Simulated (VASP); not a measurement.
# YBPd3 (P4/mmm) in VASP: further runs

Runs on YBPd3. Level: PBEsol. Tasks: single point.

All numbers are computed with VASP 6.6.1; they aren't measurements. Logs are shortened: lines on timing, memory, paths and dates and some standing lists are left out, and cuts for length are marked.

### Step 1. The cell of the first run

Symmetry: P4/mmm, No. 123, tetragonal system. Conventional cell: a = 4.282 Å, b = 4.282 Å, c = 4.413 Å, α = 90.00°, β = 90.00°, γ = 90.00°. Within 4.0 Å of Y (site symmetry 4/mmm) lie 12 Pd at 3.03 to 3.07 Å and 8 B at 3.75 Å. B (site symmetry 4/mmm) has 6 Pd at 2.14 to 2.21 Å within 2.8 Å. Pd (site symmetry mmm) has 2 B at 2.14 Å within 2.8 Å. Within 2.9 Å of Pd (site symmetry 4/mmm) lie 2 B at 2.21 Å.

### Step 2. Single point, PBEsol

The input, INCAR:

```
SYSTEM = YBPd3
ALGO = Normal ; EDIFF = 1E-6
ENCUT = 520 ; GGA = PS
ISIF = 2 ; ISMEAR = -1
LASPH = .True. ; LCHARG = .False.
LREAL = .False. ; LWAVE = .False.
NBANDS = 30 ; NELM = 100
PREC = Accurate ; SIGMA = 0.1
```

The input, KPOINTS:

```
k-points
0
Gamma
  8 8 8
  0 0 0
```

The input, POSCAR:

```
YBPd3
1.0
    4.2817896000      0.0000000000      0.0000000000
    0.0000000000      4.2817896000      0.0000000000
    0.0000000000      0.0000000000      4.4128558310
Y B Pd
1 1 3
Direct
    0.0000000000      0.0000000000      0.0000000000
    0.5000000000      0.5000000000      0.5000000000
    0.0000000000      0.5000000000      0.5000000000
    0.5000000000      0.5000000000      0.0000000000
    0.5000000000      0.0000000000      0.5000000000
```

Potentials or basis: VASP PAW PBE potentials, release 64 (Y_sv, B, Pd).

The run is started by

```sh
cat potpaw_PBE.64/Y_sv/POTCAR potpaw_PBE.64/B/POTCAR potpaw_PBE.64/Pd/POTCAR > POTCAR
mpirun -np 1 vasp_std > vasp.out
```

OUTCAR:

```text
SYSTEM = YBPd3
   EDIFF = 1E-6
   ENCUT = 520
   GGA = PS
   ISIF = 2
   ISMEAR = -1
   LASPH = .True.
   LREAL = .False.
   NELM = 100
   PREC = Accurate

 ion  position               nearest neighbor table
   1  0.000  0.000  0.000-   4 3.03   4 3.03   4 3.03   4 3.03   5 3.07   3 3.07   3 3.07   3 3.07
                             5 3.07   5 3.07   5 3.07   3 3.07
   2  0.500  0.500  0.500-   3 2.14   5 2.14   5 2.14   3 2.14   4 2.21   4 2.21
   3  0.000  0.500  0.500-   2 2.14   2 2.14   5 3.03   5 3.03   5 3.03   5 3.03   1 3.07   4 3.07
                             1 3.07   1 3.07   4 3.07   1 3.07   4 3.07   4 3.07
   4  0.500  0.500  0.000-   2 2.21   2 2.21   1 3.03   1 3.03   1 3.03   1 3.03   5 3.07   5 3.07
                             5 3.07   5 3.07   3 3.07   3 3.07   3 3.07   3 3.07
   5  0.500  0.000  0.500-   2 2.14   2 2.14   3 3.03   3 3.03   3 3.03   3 3.03   1 3.07   4 3.07
                             4 3.07   4 3.07   1 3.07   1 3.07   1 3.07   4 3.07

  LATTYP: Found a simple tetragonal cell.
 ALAT       =     4.2817896000
 C/A-ratio  =     1.0306101521

  Lattice vectors:

 A1 = (   4.2817896000,   0.0000000000,   0.0000000000)
 A2 = (   0.0000000000,   4.2817896000,   0.0000000000)
 A3 = (   0.0000000000,   0.0000000000,   4.4128558310)

Analysis of symmetry for initial positions (statically):
=====================================================================
 Subroutine PRICEL returns:
 Original cell was already a primitive cell.

 Routine SETGRP: Setting up the symmetry group for a
 simple tetragonal supercell.

 Subroutine GETGRP returns: Found 16 space group operations
 (whereof 16 operations were pure point group operations)
 out of a pool of 16 trial point group operations.

The static configuration has the point symmetry D_4h.

Analysis of symmetry for dynamics (positions and initial velocities):
=====================================================================
 Subroutine PRICEL returns:
 Original cell was already a primitive cell.

 Routine SETGRP: Setting up the symmetry group for a
 simple tetragonal supercell.

 Subroutine GETGRP returns: Found 16 space group operations
 (whereof 16 operations were pure point group operations)
 out of a pool of 16 trial point group operations.

The dynamic configuration has the point symmetry D_4h.

 Subroutine INISYM returns: Found 16 space group operations
 (whereof 16 operations are pure point group operations),
 and found     1 'primitive' translations

----------------------------------------------------------------------------------------

                                     Primitive cell

  volume of cell :      80.9041

  direct lattice vectors                    reciprocal lattice vectors
     4.281789600  0.000000000  0.000000000     0.233547207  0.000000000  0.000000000
     0.000000000  4.281789600  0.000000000     0.000000000  0.233547207  0.000000000
     0.000000000  0.000000000  4.412855831     0.000000000  0.000000000  0.226610621

  length of vectors
     4.281789600  4.281789600  4.412855831     0.233547207  0.233547207  0.226610621

  position of ions in fractional coordinates (direct lattice)
     0.000000000  0.000000000  0.000000000
     0.500000000  0.500000000  0.500000000
     0.000000000  0.500000000  0.500000000
     0.500000000  0.500000000  0.000000000
     0.500000000  0.000000000  0.500000000

  ion indices of the primitive-cell ions
   primitive index   ion index
                 1           1
                 2           2
                 3           3
                 4           4
                 5           5

----------------------------------------------------------------------------------------

 KPOINTS: k-points

Automatic generation of k-mesh.
 Grid dimensions read from file:
 generate k-points for:    8    8    8

 Generating k-lattice:

  Cartesian coordinates                     Fractional coordinates (reciprocal lattice)
     0.029193401  0.000000000  0.000000000     0.125000000  0.000000000  0.000000000
     0.000000000  0.029193401  0.000000000     0.000000000  0.125000000  0.000000000
     0.000000000  0.000000000  0.028326328     0.000000000  0.000000000  0.125000000

  Length of vectors
     0.029193401  0.029193401  0.028326328

  Shift w.r.t. Gamma in fractional coordinates (k-lattice)
     0.000000000  0.000000000  0.000000000

 Subroutine IBZKPT returns following result:
 ===========================================

 Found     75 irreducible k-points:

 Following reciprocal coordinates:
            Coordinates               Weight
  0.000000  0.000000  0.000000      1.000000
  0.125000  0.000000  0.000000      4.000000
  0.250000  0.000000  0.000000      4.000000
  0.375000  0.000000  0.000000      4.000000
  0.500000  0.000000  0.000000      2.000000
  0.125000  0.125000  0.000000      4.000000
[... 16 lines left out ...]
  0.375000  0.125000  0.125000     16.000000
  0.500000  0.125000  0.125000      8.000000
 [... further k-points ...]
   k-points           NKPTS =     75   k-points in BZ     NKDIM =     75   number of bands    NBANDS=     30
   number of dos      NEDOS =    301   number of ions     NIONS =      5
   total plane-waves  NPLWV =  36864
   dimension x,y,z NGX =    32 NGY =   32 NGZ =   36
   dimension x,y,z NGXF=    64 NGYF=   64 NGZF=   72
   ions per type =               1   1   3
   NGX,Y,Z   is equivalent  to a cutoff of  12.42, 12.42, 13.56 a.u.
   NGXF,Y,Z  is equivalent  to a cutoff of  24.85, 24.85, 27.12 a.u.
 SYSTEM =  YBPd3
   PREC   = accura    normal or accurate (medium, high low for compatibility)
   ISTART =      0    job   : 0-new  1-cont  2-samecut
   ICHARG =      2    charge: 1-file 2-atom 10-const
   ISPIN  =      1    spin polarized calculation?
   LNONCOLLINEAR =      F non collinear calculations
   LSORBIT =      F    spin-orbit coupling
   LASPH  =      T    aspherical Exc in radial PAW
   ENCUT  =  520.0 eV  38.22 Ry    6.18 a.u.   7.96  7.96  8.20*2*pi/ulx,y,z
   NELM   =    100;   NELMIN=  2; NELMDL= -5     # of ELM steps
   EDIFF  = 0.1E-05   stopping-criterion for ELM
   LREAL  =      F    real-space projection
   EDIFFG = 0.1E-04   stopping-criterion for IOM
   NSW    =      0    number of steps for IOM
   IBRION =     -1    ionic relax: 0-MD 1-quasi-New 2-CG
   NFREE  =      0    steps in history (QN), initial steepest desc. (CG)
   ISIF   =      2    stress and relaxation
   ISYM   =      2    0-nonsym 1-usesym 2-fastsym
   POTIM  = 0.5000    time-step for ionic-motion
   TEBEG  =    0.0;   TEEND  =   0.0 temperature during run
   PSTRESS=    0.0 pullay stress
   NELECT =      44.0000    total number of electrons
   NUPDOWN=      -1.0000    fix difference up-down
   EMIN   =  10.00;   EMAX   =-10.00  energy-range for DOS
   EFERMI =   0.00;   METHOD = LEGACY
   ISMEAR =    -1;   SIGMA  =   0.10  broadening in eV -4-tet -1-fermi 0-gaus
   EFERMI_NEDOS =   21; number of points for ismear=-14 and -15
   IALGO  =     38    algorithm
   IMIX   =      4    mixing-type and parameters
     AMIX     =   0.40;   BMIX     =  1.00
     AMIX_MAG =   1.60;   BMIX_MAG =  1.00
  volume/ion in A,a.u.               =      16.18       109.19
  Fermi-wavevector in a.u.,A,eV,Ry     =   1.336295  2.525231 24.295701  1.785684
  Thomas-Fermi vector in A             =   2.464932
   LORBIT       =      0    0 simple, 1 ext, 2 COOP (PROOUT), +10 PAW based schemes
   GGA     = PS    functional components
   LHFCALC =     F    Hartree Fock is set to
   AEXX    =    0.0000 exact exchange contribution
   IVDW    =     0    specifies the selected vdW correction
   LEPSILON=     F    determine dielectric tensor
   LRPA    =     F    only Hartree local field effects (RPA)
 non-spin polarized calculation
  energy-cutoff  :      520.00
  volume of cell :       80.90
 maximum number of plane-waves:      2212
 NGX is ok and might be reduce to    32
   NGX = 15   NGY = 15   NGZ = 17

 number of electron      43.9999985 magnetization

 Free energy of the ion-electron system (eV)
  ---------------------------------------------------
  ext. energy  EPLUGINS =         0.00000000
  ---------------------------------------------------
  free energy    TOTEN  =       -34.89070978 eV

  energy without entropy =      -34.78928479  energy(sigma->0) =      -34.83999728

 E-fermi :   7.6618     XC(G=0): -12.0337

 val. band max:        7.6508667625   @ k =   0.1250   0.1250   0.2500
 cond. band min:       7.6844219374   @ k =   0.1250   0.1250   0.3750
 fundamental gap:      0.0335551749
 Fermi energy:         7.6618047354

 k-point     1 :       0.0000    0.0000    0.0000
  band No.  band energies     occupation
      1     -35.3950      2.00000
      2     -15.3739      2.00000
      3     -15.3739      2.00000
      4     -15.3730      2.00000
      5      -2.4609      2.00000
      6       1.8249      2.00000
[... 22 lines left out ...]
     29      13.0391      0.00000
     30      13.7029      0.00000

 k-point     2 :       0.1250    0.0000    0.0000
  band No.  band energies     occupation
      1     -35.3946      2.00000
      2     -15.3844      2.00000
      3     -15.3746      2.00000
      4     -15.3735      2.00000
      5      -2.3502      2.00000
      6       1.9474      2.00000
[... 22 lines left out ...]
     29      13.0773      0.00000
     30      13.6806      0.00000

 k-point     3 :       0.2500    0.0000    0.0000
  band No.  band energies     occupation
      1     -35.3936      2.00000
      2     -15.4098      2.00000
      3     -15.3763      2.00000
      4     -15.3746      2.00000
      5      -2.0461      2.00000
      6       2.2762      2.00000
[... 682 lines left out ...]
     29      12.7382      0.00000
     30      13.2127      0.00000

 k-point    24 :       0.5000    0.1250    0.1250
  band No.  band energies     occupation
      1     -35.3917      2.00000
      2     -15.4414      2.00000
      3     -15.3871      2.00000
      4     -15.3811      2.00000
      5      -1.2574      2.00000
      6       1.8374      2.00000
[... 22 lines left out ...]
     29      12.7231      0.00000
     30      13.0394      0.00000

 [... further k-points ...]

------------------------ aborting loop because EDIFF is reached ----------------------------------------

  FORCE on cell =-STRESS in cart. coord.  units (eV):
  Direction    XX          YY          ZZ          XY          YZ          ZX
  --------------------------------------------------------------------------------------
  -------------------------------------------------------------------------------------
  Total       -2.7493566     -2.7493566     -4.4447893      0.0000000      0.0000000      0.0000000
  in kB      -54.4466633    -54.4466633    -88.0220292      0.0000000      0.0000000      0.0000000
  external PRESSURE =     -65.6384520 kB  Pullay stress =       0.0000000 kB

 VOLUME and BASIS-vectors are now :
 -----------------------------------------------------------------------------
  energy-cutoff  :      520.00
  volume of cell :       80.90
      direct lattice vectors                 reciprocal lattice vectors
     4.281789600  0.000000000  0.000000000     0.233547207  0.000000000  0.000000000
     0.000000000  4.281789600  0.000000000     0.000000000  0.233547207  0.000000000
     0.000000000  0.000000000  4.412855831     0.000000000  0.000000000  0.226610621

 POSITION                                       TOTAL-FORCE (eV/Angst)
 -----------------------------------------------------------------------------------
      0.00000      0.00000      0.00000         0.000000      0.000000      0.000000
      2.14089      2.14089      2.20643         0.000000      0.000000      0.000000
      0.00000      2.14089      2.20643         0.000000      0.000000      0.000000
      2.14089      2.14089      0.00000         0.000000      0.000000      0.000000
      2.14089      0.00000      2.20643         0.000000      0.000000      0.000000
 -----------------------------------------------------------------------------------
    total drift:                                0.000000     -0.000000     -0.000000

  FREE ENERGIE OF THE ION-ELECTRON SYSTEM (eV)
  ---------------------------------------------------
  free  energy   TOTEN  =       -34.8907097777 eV

  energy  without entropy=      -34.7892847905  energy(sigma->0) =      -34.83999728
```

Wall time 4.2 min (1 thread of Oxide Virtual Turin-like, shared host); peak memory 0.29 GiB.

What came out:

| Item | Value |
| --- | --- |
| Free energy | -34.8907 eV |
| Pressure | -6.6 GPa |
| Band gap on the k mesh | zero (bands 22 and 23 overlap by 1.68 eV) |

Caveat: the cell stands under tension; the PAW data sets were made with another functional, which shifts forces and pressure a little.

### Step 3. Single point, PBEsol

The input, INCAR:

```
  PREC = Accurate
  ENCUT = 520
  EDIFF = 1E-6
  ISMEAR = -1
  SIGMA = 0.1
  LREAL = False
  LASPH = True
  NELM = 60
  ALGO = Normal
  ISIF = 2
  LWAVE = False
  LCHARG = False
  GGA = PS
  NBANDS = 30
```

The input, KPOINTS:

```
regular mesh
0
Gamma
  8 8 8
```

POSCAR, as its differences from that of step 2:

```diff
@@ -2,5 +2,5 @@
 1.0
-    4.2817896000      0.0000000000      0.0000000000
-    0.0000000000      4.2817896000      0.0000000000
-    0.0000000000      0.0000000000      4.4128558310
+    4.2962064000      0.0000000000      0.0000000000
+    0.0000000000      4.2962064000      0.0000000000
+    0.0000000000      0.0000000000      4.3832890410
 Y B Pd
```

Potentials or basis: VASP PAW PBE potentials, release 64 (Y_sv, B, Pd).

The run is started by

```sh
cat potpaw_PBE.64/Y_sv/POTCAR potpaw_PBE.64/B/POTCAR potpaw_PBE.64/Pd/POTCAR > POTCAR
mpirun -np 1 vasp_std > vasp.out
```

Run time: 4.1 min. Hardware: 1 thread of Oxide Virtual Turin-like, shared host; peak memory 0.29 GiB.

It converged, with:

- Free energy: -34.9003 eV
- Pressure: -6.6 GPa
- Band gap on the k mesh: zero (bands 22 and 23 overlap by 1.72 eV)

Stress tensor (GPa, compression positive):
```
-5.87  0.00  0.00
 0.00 -5.87  0.00
 0.00  0.00 -8.15
```

Levels at points of the mesh, in eV from the Fermi level:
```
           k point  band 20  band 21  band 22  band 23  band 24  band 25
(0.00, 0.00, 0.00)    -1.59    -1.56    -1.40    -1.40     1.73     1.87
(0.50, 0.00, 0.00)    -2.34    -1.63     0.29     0.38     1.51     2.57
(0.50, 0.50, 0.00)    -2.47    -1.53    -0.35    -0.35     1.70     1.70
(0.00, 0.00, 0.50)    -2.33    -1.59     0.31     0.31     1.59     2.58
(0.50, 0.00, 0.50)    -2.52    -1.56    -0.46    -0.44     1.68     1.77
(0.50, 0.50, 0.50)    -1.73     0.23     0.31     0.31     0.31     0.34
```

Caveat: the cell stands under tension; the PAW data sets were made with another functional, which shifts forces and pressure a little.

### Step 4. Single point, PBEsol

The input, INCAR:

```
SYSTEM = YBPd3
ALGO = Normal
EDIFF = 1E-7
ENCUT = 520
GGA = PS
ISIF = 2
ISMEAR = -1
LASPH = .TRUE.
LCHARG = .FALSE.
LREAL = .FALSE.
LWAVE = .FALSE.
NBANDS = 30
NELM = 100
PREC = Accurate
SIGMA = 0.1
```

The input, KPOINTS:

```
k-points
0
G
  8 8 8
  0 0 0
```

POSCAR, as its differences from that of step 3:

```diff
@@ -2,5 +2,5 @@
 1.0
-    4.2962064000      0.0000000000      0.0000000000
-    0.0000000000      4.2962064000      0.0000000000
-    0.0000000000      0.0000000000      4.3832890410
+    4.3106232000      0.0000000000      0.0000000000
+    0.0000000000      4.3106232000      0.0000000000
+    0.0000000000      0.0000000000      4.3540184114
 Y B Pd
```

The run is started by

```sh
cat potpaw_PBE.64/Y_sv/POTCAR potpaw_PBE.64/B/POTCAR potpaw_PBE.64/Pd/POTCAR > POTCAR
mpirun -np 1 vasp_std > vasp.out
```

Wall time 4.4 min (1 thread of Oxide Virtual Turin-like, shared host); peak memory 0.29 GiB.

The run converged. Its results:

- Free energy: -34.9061 eV
- Pressure: -6.7 GPa
- Band gap on the k mesh: zero (bands 22 and 23 overlap by 1.75 eV)

Stress tensor (GPa, compression positive):
```
-6.29  0.00  0.00
 0.00 -6.29  0.00
 0.00  0.00 -7.44
```

Levels at points of the mesh, in eV from the Fermi level:
```
           k point  band 18  band 19  band 20  band 21  band 22  band 23  band 24  band 25  band 26  band 27
(0.00, 0.00, 0.00)    -1.63    -1.63    -1.61    -1.51    -1.43    -1.43     1.77     1.84     4.01     4.01
(0.50, 0.00, 0.00)    -2.70    -2.68    -2.34    -1.63     0.31     0.35     1.53     2.57     2.59     2.93
(0.50, 0.50, 0.00)    -2.79    -2.60    -2.49    -1.54    -0.38    -0.38     1.71     1.71     2.26     2.39
(0.00, 0.00, 0.50)    -2.68    -2.68    -2.33    -1.61     0.32     0.32     1.57     2.58     2.58     2.83
(0.50, 0.00, 0.50)    -2.80    -2.61    -2.51    -1.56    -0.44    -0.43     1.70     1.74     2.35     2.38
(0.50, 0.50, 0.50)    -1.76    -1.74    -1.74     0.26     0.30     0.30     0.32     0.33     0.33     3.88
```

Caveat: the cell stands under tension; the PAW data sets were made with another functional, which shifts forces and pressure a little.

### Step 5. Overview

```csv
cell,gap on the mesh (eV),pressure (GPa)
"a = 4.282, b = 4.282, c = 4.413 Å, 5 atoms",none,-6.6
"a = 4.296, b = 4.296, c = 4.383 Å, 5 atoms",none,-6.6
"a = 4.311, b = 4.311, c = 4.354 Å, 5 atoms",none,-6.7
```

Alike in all rows: task single point; level PBEsol; potentials or basis VASP PAW PBE potentials, release 64 (Y_sv, B, Pd); no spin polarisation; k mesh 8 × 8 × 8; cutoff (eV) 520; smearing fermi-dirac 0.1 eV.

Caveats: the cell stands under tension; the PAW data sets were made with another functional, which shifts forces and pressure a little.

Total energies depend on the potentials used, so only differences within one code and one set of settings carry meaning.

The gap in the log of VASP goes by the Fermi energy; the results here count the filled bands.